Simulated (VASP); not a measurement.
Write the native input for VASP 6.6.1 that does the following.

* Task: single point
* Functional: PBE
* Potentials or basis: VASP PAW PBE potentials, release 64 (Sr_sv, Ga_d)
* Cutoff: 520 eV
* k mesh: 12 × 12 × 4
* Occupations: gaussian, width 0.1 eV
* Spin: no spin polarisation
* Dipole correction: no
* Further INCAR settings: ALGO = Fast; EDIFF = 1e-07; NBANDS = 30

The structure of Sr3Ga lies in POSCAR:

```
Sr3Ga
1.0
    3.7974247407      0.0000000000      0.0000000000
   -1.8987123704      3.2886662944      0.0000000000
    0.0000000000      0.0000000000     11.7054973812
Sr Ga
3 1
Direct
    0.6666666700      0.3333333300      0.0000000000
    0.0000000000      0.0000000000      0.7424660000
    0.0000000000      0.0000000000      0.2575340000
    0.6666666700      0.3333333300      0.5000000000
```

The cell comes from a database or a generator and needn't be the stable form of this composition.

The cell isn't the ideal one: Mg replaced by Sr, lengths x 1.178, strained and moved within the space group.

These files were run (other wordings do the same):

INCAR

```
SYSTEM = Sr3Ga
PREC     = Accurate       ! precision mode
ENCUT    = 520            ! plane-wave cutoff, eV
EDIFF    = 1E-7           ! SCF threshold, eV
ISMEAR   = 0              ! smearing method
SIGMA    = 0.1            ! smearing width, eV
LREAL    = .FALSE.        ! projectors in reciprocal space
LASPH    = .TRUE.         ! aspherical terms in the spheres
NELM     = 100            ! most SCF steps
ALGO     = Fast           ! electronic algorithm
ISIF     = 2              ! what is computed and relaxed
LWAVE    = .FALSE.        ! write WAVECAR
LCHARG   = .FALSE.        ! write CHGCAR
GGA      = PE             ! functional
NBANDS   = 30             ! bands
```

KPOINTS

```
Automatic mesh
0
G
  12 12 4
  0 0 0
```

Potentials or basis: VASP PAW PBE potentials, release 64 (Sr_sv, Ga_d).

The run is started by

```bash
$ cat potpaw_PBE.64/Sr_sv/POTCAR potpaw_PBE.64/Ga_d/POTCAR > POTCAR
$ mpirun -np 1 vasp_std > vasp.out
```

It gave:

```json
{"Pressure": "3.6 GPa", "Largest force": "1.314 eV/Å", "Band gap on the k mesh": "none (metal or under the smearing width)"}
```

Caveat: forces of over 1 eV/Å show positions far from the minimum, so gaps and moduli don't describe the material at rest.

It took 7.1 min on 1 thread of Intel(R) Xeon(R) 6975P-C (Granite Rapids) (shared host), peak memory 0.4 GiB.
